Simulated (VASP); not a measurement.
**Core-hole spectrum of Li2O**

What does the core hole do to the absorption edge in Li2O? The cell has space group Fm-3m. The start is a cell from a database of measured crystal structures.

Method: PBE; plane waves and PAW (O, O, Li_sv), in the first sound run; inputs show where later runs differ, in VASP 6.6.1.

Most raw output is cut from this account.

## Step 1: Set-up

Symmetry: Fm-3m, No. 225, cubic system. The conventional cell has a = 4.610 Å, b = 4.610 Å, c = 4.610 Å, α = 90.00°, β = 90.00°, γ = 90.00°. Nearest to O lie 8 Li at 2.00 Å. Li has 4 O at 2.00 Å nearest. Farther neighbours and most contacts between anions are not listed.

## Step 2: Supercell without a hole

The cell without a hole gives, with ICORELEVEL = 1, the Kohn-Sham core levels of the initial state. It is a supercell, which puts a hole 5.6 Å from its nearest image.

The input, INCAR:

```
SYSTEM = Li2O
PREC = Accurate
ENCUT = 500
EDIFF = 1E-05
NELM = 100
ISMEAR = 0
SIGMA = 0.05
LREAL = .FALSE.
ALGO = Normal
GGA = PE
NBANDS = 54
LWAVE = .FALSE.
LCHARG = .FALSE.
KPAR = 2
NCORE = 4
ICORELEVEL = 1
```

The input, POSCAR:

```
Li2O
1.0
   -2.3050000000     -2.3050000000     -4.6100000000
   -2.3050000000     -2.3050000000      4.6100000000
   -2.3050000000      4.6100000000      2.3050000000
O O Li
1 5 12
Direct
    0.6666666667      0.0000000000      0.3333333333
    0.5000000000      0.5000000000      0.0000000000
    0.0000000000      0.0000000000      0.0000000000
    0.8333333333      0.5000000000      0.6666666667
    0.3333333333      0.0000000000      0.6666666667
    0.1666666667      0.5000000000      0.3333333333
    0.5416666667      0.6250000000      0.3333333333
    0.3750000000      0.1250000000      0.0000000000
    0.8750000000      0.6250000000      0.0000000000
    0.7083333333      0.1250000000      0.6666666667
    0.2083333333      0.6250000000      0.6666666667
    0.0416666667      0.1250000000      0.3333333333
    0.2916666667      0.8750000000      0.3333333333
    0.1250000000      0.3750000000      0.0000000000
    0.6250000000      0.8750000000      0.0000000000
    0.4583333333      0.3750000000      0.6666666667
    0.9583333333      0.8750000000      0.6666666667
    0.7916666667      0.3750000000      0.3333333333
```

The input, KPOINTS:

```
Automatic mesh
0
Gamma
3 3 3
0 0 0
```

Potentials, in the order of the species: O, O and Li_sv (PBE family, release 64).

Command:

```console
> mpirun -np 8 vasp_std
```

It took 10 s on 8 MPI ranks of Intel Xeon 6975P-C (Granite Rapids), shared host; peak memory 1.3 GiB; 75 s of CPU time.

This step gave:

```
free energy (TOTEN) : -86.0779 eV
Fermi energy        : 1.695 eV
pressure            : 0.6707 GPa
```

The run ends at a pressure of 0.67 GPa, with forces up to 9.2e-4 eV/Å.

## Step 3: K edge, Wyckoff site O a, full hole

This step: supercell core-hole method, PBE, full hole; plane waves and PAW (O, O, Li_sv) (VASP 6.6.1).

One core electron is taken from the first atom, which POSCAR lists as a species of its own, and NELECT stays that of the neutral valence shell, so the cell is charged against a background. NBANDS covers the range above the edge. The first density still holds the charge taken from the core, which is what the BRMIX lines of the log report.

The input, INCAR:

```
SYSTEM = Li2O
PREC = Accurate
ENCUT = 500
EDIFF = 1E-06
NELM = 100
ISMEAR = 0
SIGMA = 0.05
LREAL = .FALSE.
ALGO = Normal
GGA = PE
NBANDS = 120
LWAVE = .FALSE.
LCHARG = .FALSE.
KPAR = 2
ICORELEVEL = 2
CLNT = 1
CLN = 1
CLL = 0
CLZ = 1
CH_LSPEC = .TRUE.
CH_NEDOS = 1500
CH_SIGMA = 0.5
NELECT = 72
```

POSCAR is that of step 2.

KPOINTS is that of step 2.

Command:

```console
> mpirun -np 8 vasp_std
```

The job ended after 17 s (8 MPI ranks; peak memory 1.5 GiB; 2.2 min of CPU time).

Numbers from this step:

```
free energy (TOTEN) : -226.8558 eV
Fermi energy        : 2.002 eV
```

The imaginary dielectric function times 10^5 has structure finer than the step of the table below, so its rows give means over 2 eV, whole bins alone (the curve runs from 513 to 558 eV). Peaks (eV: height): xx 523.1: 35.0, 528.4: 58.2, 538.9: 21.5, 542.1: 31.3, 550.3: 10.5; zz 523.1: 37.8, 528.3: 56.2, 538.7: 21.8, 542.1: 32.6, 550.2: 13.5.

Smoothed further by a Gaussian, to a width of roughly 1 to 1.2 eV in all; heights scale with one over the cell volume; the energy axis is the program's own, and the fall at its high end is where NBANDS ends. Imaginary dielectric function times 10^5 against photon energy; means over each step:

```
photon energy (eV)       xx       zz
               514  0.00117  0.00149
               516    0.140    0.157
               518   0.0127   0.0129
               520    0.125    0.136
               522     13.5     13.6
               524     23.7     22.7
               526     8.85     10.0
               528     47.2     46.6
               530     20.8     20.7
               532     3.06     2.98
               534     6.44     6.56
               536     5.24     5.65
               538     13.8     13.7
               540     11.5     11.6
               542     24.3     24.3
               544     7.03     6.57
               546     6.34     6.44
               548     7.07     6.79
               550     9.47     10.9
               552     4.44     3.21
               554   0.0610   0.0459
               556        0        0
```

The smoothed xx curve reaches a tenth of its top at about 522 eV.

## Step 4: K edge, Wyckoff site O a, no hole

This step: supercell core-hole method, PBE, no hole; plane waves and PAW (O, O, Li_sv) (VASP 6.6.1).

With CLZ = 0 the final states feel no hole, which shows what the hole does. NBANDS covers the range above the edge.

INCAR, as its differences from that of step 3:

```diff
@@ -18,3 +18,3 @@
 CLL = 0
-CLZ = 1
+CLZ = 0
 CH_LSPEC = .TRUE.
@@ -22,2 +22 @@
 CH_SIGMA = 0.5
-NELECT = 72
```

POSCAR is that of step 3.

KPOINTS is that of step 3.

Command:

```console
> mpirun -np 8 vasp_std
```

Elapsed: 15 s, on 8 MPI ranks; peak memory 1.5 GiB.

Numbers from this step:

```yaml
free_energy_toten: -86.0779 eV
fermi_energy: 1.770 eV
pressure: 0.6227 GPa
```

The imaginary dielectric function times 10^5 has structure finer than the step of the table below, so its rows give means over 2 eV, whole bins alone (the curve runs from 518 to 563 eV). Peaks (eV: height): xx 523.5: 33.0, 529.7: 77.1, 539.1: 22.3, 542.6: 41.0; zz 523.4: 32.4, 529.6: 75.0, 538.9: 21.0, 542.6: 42.1, 550.4: 16.2.

Smoothed further by a Gaussian, to a width of roughly 1 to 1.2 eV in all; heights scale with one over the cell volume; the energy axis is the program's own, and the fall at its high end is where NBANDS ends. Table of imaginary dielectric function times 10^5 by photon energy; means over each step:

```
photon energy (eV)      xx      zz
               520   0.111   0.138
               522    10.3    10.4
               524    23.6    23.5
               526    5.62    5.64
               528    28.1    28.1
               530    61.3    61.3
               532    8.24    8.11
               534    9.67    9.47
               536    7.07    7.46
               538    12.4    12.1
               540    13.1    13.8
               542    27.1    26.4
               544    15.8    16.1
               546    7.62    7.52
               548    7.69    7.30
               550    10.8    12.1
               552    5.14    3.65
               554  0.0688  0.0375
               556       0       0
```

The smoothed xx curve reaches a tenth of its top at about 522 eV.

## Step 5: Summary

This step: supercell core-hole method, PBE; plane waves and PAW (VASP 6.6.1).

No new run; the numbers come from the runs before.

Core-hole runs:

```
site       hole  cost (core minutes)
 O a  full hole                 2.32
 O a    no hole                 2.03
```

## Step 6: Results

| Quantity | Value |
| --- | --- |
| K edge of O a, full hole | xx reaches a tenth of its top at 521.66 eV on the program's axis; share within the next 5 eV of the next 20 eV: 26 % |
| K edge of O a, no hole | xx reaches a tenth of its top at 521.93 eV on the program's axis; share within the next 5 eV of the next 20 eV: 20 % |

The O K edge, for light polarised along x, reaches a tenth of its top at 521.66 eV on the program's axis. That mark passes over any weaker pre-edge, and only dipole transitions enter. In the charged run (full hole) weight just under or at the onset may be a state bound to the hole or the highest filled band counted as a final state; this wasn't checked, so onset and share of that run are in doubt. Share of the first 20 eV of absorption, for light polarised along x, that lies within 5 eV of each run's own onset: 20 % with no hole and 26 % with full hole. One site of the element was run (Wyckoff letter a). With 18 atoms and a 3×3×3 mesh the peak shapes still carry the imprint of the mesh, and the holes are close enough to feel one another. The fall at the high end is where NBANDS ends. The other core electrons stay frozen, so neither the program's energy axis nor the change of TOTEN is an excitation energy; spectra are aligned at the onset when set beside measurement. Not tabulated here, as repeats of values shown or as unfit to read for their mesh, reference level or band range: gaps (K edge, supercell without a hole); pressures of a box with vacuum or a charge (K edge).

[Lines on the potential files, build, host, timing and source positions are cut from VASP's logs without a mark.]

[Logs are printed without paths, hosts, clocks, repeated set-up lines and the standing remarks that a program may print on its own settings, such as how far it seeks lower states.]

[Hosts, paths, dates, database ids (printed as entryN), source tags and the programs' standing remarks are cut or masked in the printed files.]
